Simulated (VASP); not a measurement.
# CsO (Immm) in VASP: a series of runs

The runs below take CsO through single point, with LDA.

Program: VASP 6.6.1. These are calculated values, not measurements. Logs are shortened: lines on timing, memory, paths and dates and some standing lists are left out, and cuts for length are marked.

### Step 1. The cell of the first run

Symmetry: Immm, No. 71, orthorhombic system. The conventional cell has a = 4.045 Å, b = 6.089 Å, c = 7.209 Å, α = 90.00°, β = 90.00°, γ = 90.00°. Within 3.7 Å of Cs (site symmetry mm2) lie 6 O at 2.82 to 2.92 Å and 6 Cs at 3.57 to 3.66 Å. Within 1.9 Å of O (site symmetry m2m) lie 1 O at 1.46 Å.

### Step 2. Single point, LDA (22.20 Å³/atom)

File INCAR:

```
ALGO = Normal
EDIFF = 1E-6
ENCUT = 520
GGA = CA
ISIF = 2
ISMEAR = 0
LASPH = T
LCHARG = F
LREAL = F
LWAVE = F
NBANDS = 23
NELM = 80
PREC = Accurate
SIGMA = 0.02
```

File KPOINTS:

```
k-points
0
Gamma
  8 8 8
```

File POSCAR:

```
CsO
1.0
   -2.0225474373      3.0446933354      3.6043499581
    2.0225474373     -3.0446933354      3.6043499581
    2.0225474373      3.0446933354     -3.6043499581
Cs O
2 2
Direct
    0.7526104435      0.7526104435      0.0000000000
    0.2473895565      0.2473895565      0.0000000000
    0.6195645242      0.0000000000      0.6195645242
    0.3804354758      0.0000000000      0.3804354758
```

Potentials or basis: VASP PAW LDA potentials, release 64 (Cs_sv, O).

Run with:

```console
cat potpaw_LDA.64/Cs_sv/POTCAR potpaw_LDA.64/O/POTCAR > POTCAR
mpirun -np 1 vasp_std > vasp.out
```

OUTCAR:

```text
EDIFF = 1E-6
   ENCUT = 520
   GGA = CA
   ISIF = 2
   ISMEAR = 0
   LASPH = T
   LREAL = F
   NELM = 80
   PREC = Accurate

 ion  position               nearest neighbor table
   1  0.753  0.753  0.000-
   2  0.247  0.247  0.000-
   3  0.620  0.000  0.620-   4 1.46
   4  0.380  0.000  0.380-   3 1.46

  LATTYP: Found a body centered orthorhombic cell.
 ALAT       =     4.0450948746
 B/A-ratio  =     1.5053754880
 C/A-ratio  =     1.7820842625

  Lattice vectors:

 A1 = (  -2.0225474373,   3.0446933354,   3.6043499581)
 A2 = (   2.0225474373,  -3.0446933354,   3.6043499581)
 A3 = (   2.0225474373,   3.0446933354,  -3.6043499581)

Analysis of symmetry for initial positions (statically):
=====================================================================
 Subroutine PRICEL returns:
 Original cell was already a primitive cell.

 Routine SETGRP: Setting up the symmetry group for a
 body centered orthorhombic supercell.

 Subroutine GETGRP returns: Found  8 space group operations
 (whereof  8 operations were pure point group operations)
 out of a pool of  8 trial point group operations.

The static configuration has the point symmetry D_2h.

Analysis of symmetry for dynamics (positions and initial velocities):
=====================================================================
 Subroutine PRICEL returns:
 Original cell was already a primitive cell.

 Routine SETGRP: Setting up the symmetry group for a
 body centered orthorhombic supercell.

 Subroutine GETGRP returns: Found  8 space group operations
 (whereof  8 operations were pure point group operations)
 out of a pool of  8 trial point group operations.

The dynamic configuration has the point symmetry D_2h.

 Subroutine INISYM returns: Found  8 space group operations
 (whereof  8 operations are pure point group operations),
 and found     1 'primitive' translations

----------------------------------------------------------------------------------------

                                     Primitive cell

  volume of cell :      88.7829

  direct lattice vectors                    reciprocal lattice vectors
    -2.022547437  3.044693335  3.604349958     0.000000000  0.164220151  0.138721269
     2.022547437 -3.044693335  3.604349958     0.247212990  0.000000000  0.138721269
     2.022547437  3.044693335 -3.604349958     0.247212990  0.164220151  0.000000000

  length of vectors
     5.133438834  5.133438834  5.133438834     0.214969413  0.283474607  0.296786995

  position of ions in fractional coordinates (direct lattice)
     0.752610443  0.752610443  0.000000000
     0.247389557  0.247389557  0.000000000
     0.619564524  0.000000000  0.619564524
     0.380435476  0.000000000  0.380435476

  ion indices of the primitive-cell ions
   primitive index   ion index
                 1           1
                 2           2
                 3           3
                 4           4

----------------------------------------------------------------------------------------

 KPOINTS: k-points

Automatic generation of k-mesh.
 Grid dimensions read from file:
 generate k-points for:    8    8    8

 Generating k-lattice:

  Cartesian coordinates                     Fractional coordinates (reciprocal lattice)
     0.000000000  0.020527519  0.017340159     0.125000000  0.000000000  0.000000000
     0.030901624  0.000000000  0.017340159     0.000000000  0.125000000  0.000000000
     0.030901624  0.020527519  0.000000000     0.000000000  0.000000000  0.125000000

  Length of vectors
     0.026871177  0.035434326  0.037098374

  Shift w.r.t. Gamma in fractional coordinates (k-lattice)
     0.000000000  0.000000000  0.000000000

 Subroutine IBZKPT returns following result:
 ===========================================

 Found     95 irreducible k-points:

 Following reciprocal coordinates:
            Coordinates               Weight
  0.000000  0.000000  0.000000      1.000000
  0.125000  0.000000 -0.000000      4.000000
  0.250000  0.000000 -0.000000      4.000000
  0.375000  0.000000 -0.000000      4.000000
  0.500000  0.000000 -0.000000      2.000000
  0.000000  0.125000  0.000000      4.000000
[... 16 lines left out ...]
  0.125000  0.375000  0.000000      8.000000
  0.250000  0.375000  0.000000      8.000000
 [... further k-points ...]
   k-points           NKPTS =     95   k-points in BZ     NKDIM =     95   number of bands    NBANDS=     23
   number of dos      NEDOS =    301   number of ions     NIONS =      4
   total plane-waves  NPLWV =  64000
   dimension x,y,z NGX =    40 NGY =   40 NGZ =   40
   dimension x,y,z NGXF=    80 NGYF=   80 NGZF=   80
   ions per type =               2   2
   NGX,Y,Z   is equivalent  to a cutoff of  12.95, 12.95, 12.95 a.u.
   NGXF,Y,Z  is equivalent  to a cutoff of  25.91, 25.91, 25.91 a.u.
 SYSTEM =  unknown system
   PREC   = accura    normal or accurate (medium, high low for compatibility)
   ISTART =      0    job   : 0-new  1-cont  2-samecut
   ICHARG =      2    charge: 1-file 2-atom 10-const
   ISPIN  =      1    spin polarized calculation?
   LNONCOLLINEAR =      F non collinear calculations
   LSORBIT =      F    spin-orbit coupling
   LASPH  =      T    aspherical Exc in radial PAW
   ENCUT  =  520.0 eV  38.22 Ry    6.18 a.u.   9.54  9.54  9.54*2*pi/ulx,y,z
   NELM   =     80;   NELMIN=  2; NELMDL= -5     # of ELM steps
   EDIFF  = 0.1E-05   stopping-criterion for ELM
   LREAL  =      F    real-space projection
   EDIFFG = 0.1E-04   stopping-criterion for IOM
   NSW    =      0    number of steps for IOM
   IBRION =     -1    ionic relax: 0-MD 1-quasi-New 2-CG
   NFREE  =      0    steps in history (QN), initial steepest desc. (CG)
   ISIF   =      2    stress and relaxation
   ISYM   =      2    0-nonsym 1-usesym 2-fastsym
   POTIM  = 0.5000    time-step for ionic-motion
   TEBEG  =    0.0;   TEEND  =   0.0 temperature during run
   PSTRESS=    0.0 pullay stress
   NELECT =      30.0000    total number of electrons
   NUPDOWN=      -1.0000    fix difference up-down
   EMIN   =  10.00;   EMAX   =-10.00  energy-range for DOS
   EFERMI =   0.00;   METHOD = LEGACY
   ISMEAR =     0;   SIGMA  =   0.02  broadening in eV -4-tet -1-fermi 0-gaus
   EFERMI_NEDOS =   21; number of points for ismear=-14 and -15
   IALGO  =     38    algorithm
   IMIX   =      4    mixing-type and parameters
     AMIX     =   0.40;   BMIX     =  1.00
     AMIX_MAG =   1.60;   BMIX_MAG =  1.00
  volume/ion in A,a.u.               =      22.20       149.78
  Fermi-wavevector in a.u.,A,eV,Ry     =   1.140264  2.154787 17.690330  1.300203
  Thomas-Fermi vector in A             =   2.276967
   LORBIT       =      0    0 simple, 1 ext, 2 COOP (PROOUT), +10 PAW based schemes
   GGA     = CA    functional components
   LHFCALC =     F    Hartree Fock is set to
   AEXX    =    0.0000 exact exchange contribution
   IVDW    =     0    specifies the selected vdW correction
   LEPSILON=     F    determine dielectric tensor
   LRPA    =     F    only Hartree local field effects (RPA)
 non-spin polarized calculation
 Gauss-broadening in eV      SIGMA  =   0.02
  energy-cutoff  :      520.00
  volume of cell :       88.78
 maximum number of plane-waves:      2433
 NGX is ok and might be reduce to    40
   NGX = 19   NGY = 19   NGZ = 19

 number of electron      29.9999998 magnetization

 Free energy of the ion-electron system (eV)
  ---------------------------------------------------
  ext. energy  EPLUGINS =         0.00000000
  ---------------------------------------------------
  free energy    TOTEN  =       -17.91439534 eV

  energy without entropy =      -17.91439534  energy(sigma->0) =      -17.91439534

 E-fermi :   3.4043     XC(G=0):  -9.6627

 val. band max:        3.2467178299   @ k =   0.0000   0.0000   0.0000
 cond. band min:       4.9581795287   @ k =   0.5000   0.5000   0.5000
 fundamental gap:      1.7114616987
 Fermi energy:         3.4042907055

 k-point     1 :       0.0000    0.0000    0.0000
  band No.  band energies     occupation
      1     -19.3573      2.00000
      2     -18.0137      2.00000
      3     -17.3131      2.00000
      4     -11.1181      2.00000
      5      -6.4844      2.00000
      6      -6.0608      2.00000
[... 15 lines left out ...]
     22       9.9560      0.00000
     23      10.2636      0.00000

 k-point     2 :       0.1250    0.0000   -0.0000
  band No.  band energies     occupation
      1     -19.3164      2.00000
      2     -18.0569      2.00000
      3     -17.3266      2.00000
      4     -11.1267      2.00000
      5      -6.3983      2.00000
      6      -5.9961      2.00000
[... 15 lines left out ...]
     22       9.9240      0.00000
     23      10.2612      0.00000

 k-point     3 :       0.2500    0.0000   -0.0000
  band No.  band energies     occupation
      1     -19.2020      2.00000
      2     -18.1797      2.00000
      3     -17.3567      2.00000
      4     -11.1425      2.00000
      5      -6.2250      2.00000
      6      -5.7725      2.00000
[... 15 lines left out ...]
     22       9.8482      0.00000
     23      10.1654      0.00000

 k-point     4 :       0.3750    0.0000   -0.0000
  band No.  band energies     occupation
      1     -19.0460      2.00000
      2     -18.3475      2.00000
      3     -17.3834      2.00000
      4     -11.1516      2.00000
      5      -6.0235      2.00000
      6      -5.5386      2.00000
[... 15 lines left out ...]
     22       9.7846      0.00000
     23      10.0935      0.00000

 k-point     5 :       0.5000    0.0000   -0.0000
  band No.  band energies     occupation
      1     -18.9513      2.00000
      2     -18.4480      2.00000
      3     -17.3937      2.00000
      4     -11.1537      2.00000
      5      -5.7649      2.00000
      6      -5.7416      2.00000
[... 434 lines left out ...]
 k-point    22 :       0.0000    0.3750    0.0000
  band No.  band energies     occupation
      1     -18.7341      2.00000
      2     -18.1758      2.00000
      3     -17.7610      2.00000
      4     -11.1619      2.00000
      5      -6.2394      2.00000
      6      -6.0114      2.00000
[... 15 lines left out ...]
     22      10.1992      0.00000
     23      10.8031      0.00000

 k-point    23 :       0.1250    0.3750    0.0000
  band No.  band energies     occupation
      1     -18.6291      2.00000
      2     -18.2432      2.00000
      3     -17.8145      2.00000
      4     -11.1691      2.00000
      5      -6.3879      2.00000
      6      -5.8932      2.00000
[... 15 lines left out ...]
     22      10.4329      0.00000
     23      10.7763      0.00000

 k-point    24 :       0.2500    0.3750    0.0000
  band No.  band energies     occupation
      1     -18.4954      2.00000
      2     -18.3291      2.00000
      3     -17.8778      2.00000
      4     -11.1512      2.00000
      5      -6.5711      2.00000
      6      -6.1738      2.00000
[... 15 lines left out ...]
     22      10.7115      0.00000
     23      10.9462      0.00000

 [... further k-points ...]
[... 5 lines left out ...]
  --------------------------------------------------------------------------------------
  -------------------------------------------------------------------------------------
  Total        1.6536999      2.0271920      1.6355198      0.0000000      0.0000000      0.0000000
  in kB       29.8426976     36.5827424     29.5146181      0.0000000      0.0000000      0.0000000
  external PRESSURE =      31.9800194 kB  Pullay stress =       0.0000000 kB

 VOLUME and BASIS-vectors are now :
 -----------------------------------------------------------------------------
  energy-cutoff  :      520.00
  volume of cell :       88.78
      direct lattice vectors                 reciprocal lattice vectors
    -2.022547437  3.044693335  3.604349958     0.000000000  0.164220151  0.138721269
     2.022547437 -3.044693335  3.604349958     0.247212990  0.000000000  0.138721269
     2.022547437  3.044693335 -3.604349958     0.247212990  0.164220151  0.000000000

 POSITION                                       TOTAL-FORCE (eV/Angst)
 -----------------------------------------------------------------------------------
      0.00000      0.00000      5.42534         0.000000      0.000000      0.049441
      0.00000      0.00000      1.78336         0.000000      0.000000     -0.049441
      0.00000      3.77277      0.00000        -0.000000      0.344515      0.000000
      0.00000      2.31662      0.00000        -0.000000     -0.344515     -0.000000
 -----------------------------------------------------------------------------------
    total drift:                               -0.000000     -0.000000     -0.000000

  FREE ENERGIE OF THE ION-ELECTRON SYSTEM (eV)
  ---------------------------------------------------
  free  energy   TOTEN  =       -17.9143953398 eV

  energy  without entropy=      -17.9143953398  energy(sigma->0) =      -17.91439534
```

Wall time 1.8 min (1 thread of Intel Xeon 6975P-C (Granite Rapids), shared host); peak memory 0.3 GiB.

What came out:

```yaml
Free_energy: -17.9144 eV
Pressure: 3.2 GPa
Largest_force: 0.345 eV/Å
Band_gap_on_the_k_mesh: 1.71 eV (least direct gap 2.01 eV)
```

Forces in eV/Å, atoms in the order of the input:
```
Cs   0.000  0.000  0.049
Cs   0.000  0.000 -0.049
O    0.000  0.345  0.000
O    0.000 -0.345  0.000
```

Caveat: the cell stands under pressure; spin-orbit coupling is left out, which moves the levels of the heavy elements. A k mesh can miss the band edges.

### Step 3. Single point, LDA

File INCAR:

```
SYSTEM = CsO
  PREC = Accurate
  ENCUT = 520
  EDIFF = 1E-6
  ISMEAR = 0
  SIGMA = 0.01
  LREAL = .False.
  LASPH = .True.
  NELM = 60
  ALGO = Normal
  ISIF = 2
  LWAVE = .False.
  LCHARG = .False.
  NBANDS = 23
```

File KPOINTS:

```
regular mesh
0
Gamma
  8 8 8
  0 0 0
```

POSCAR is that of step 2.

Potentials or basis: VASP PAW LDA potentials, release 64 (Cs_sv, O).

Run with:

```console
cat potpaw_LDA.64/Cs_sv/POTCAR potpaw_LDA.64/O/POTCAR > POTCAR
mpirun -np 1 vasp_std > vasp.out
```

It took 1.8 min on 1 thread of Intel Xeon 6975P-C (Granite Rapids), shared host; peak memory 0.3 GiB.

The run converged. Its results:

- Free energy: -17.9144 eV
- Pressure: 3.2 GPa
- Largest force: 0.345 eV/Å
- Band gap on the k mesh: 1.71 eV (least direct gap 2.01 eV)

Forces in eV/Å, atoms in the order of the input:
```
Cs   0.000  0.000  0.049
Cs   0.000  0.000 -0.049
O    0.000  0.345  0.000
O    0.000 -0.345  0.000
```

Stress tensor (GPa, compression positive):
```
2.98 0.00 0.00
0.00 3.66 0.00
0.00 0.00 2.95
```

Levels at points of the mesh, in eV from the valence-band top:
| k point | band 12 | band 13 | band 14 | band 15 | band 16 | band 17 | band 18 | band 19 |
| --- | --- | --- | --- | --- | --- | --- | --- | --- |
| (0.00, 0.00, 0.00) | -4.42 | -4.21 | -1.04 | 0.00 | 2.01 | 2.09 | 2.70 | 4.12 |
| (0.50, 0.00, 0.00) | -4.27 | -4.09 | -0.77 | -0.68 | 2.63 | 3.60 | 4.00 | 5.73 |
| (0.00, 0.50, 0.00) | -3.91 | -3.53 | -1.19 | -0.50 | 2.95 | 3.55 | 5.17 | 5.85 |
| (0.50, 0.50, 0.00) | -3.91 | -3.79 | -1.19 | -1.02 | 2.65 | 3.01 | 3.64 | 4.57 |
| (0.50, 0.50, 0.50) | -4.49 | -3.93 | -1.00 | -0.68 | 1.71 | 3.78 | 3.96 | 4.11 |

Caveat: the cell stands under pressure; spin-orbit coupling is left out, which moves the levels of the heavy elements. A k mesh can miss the band edges.
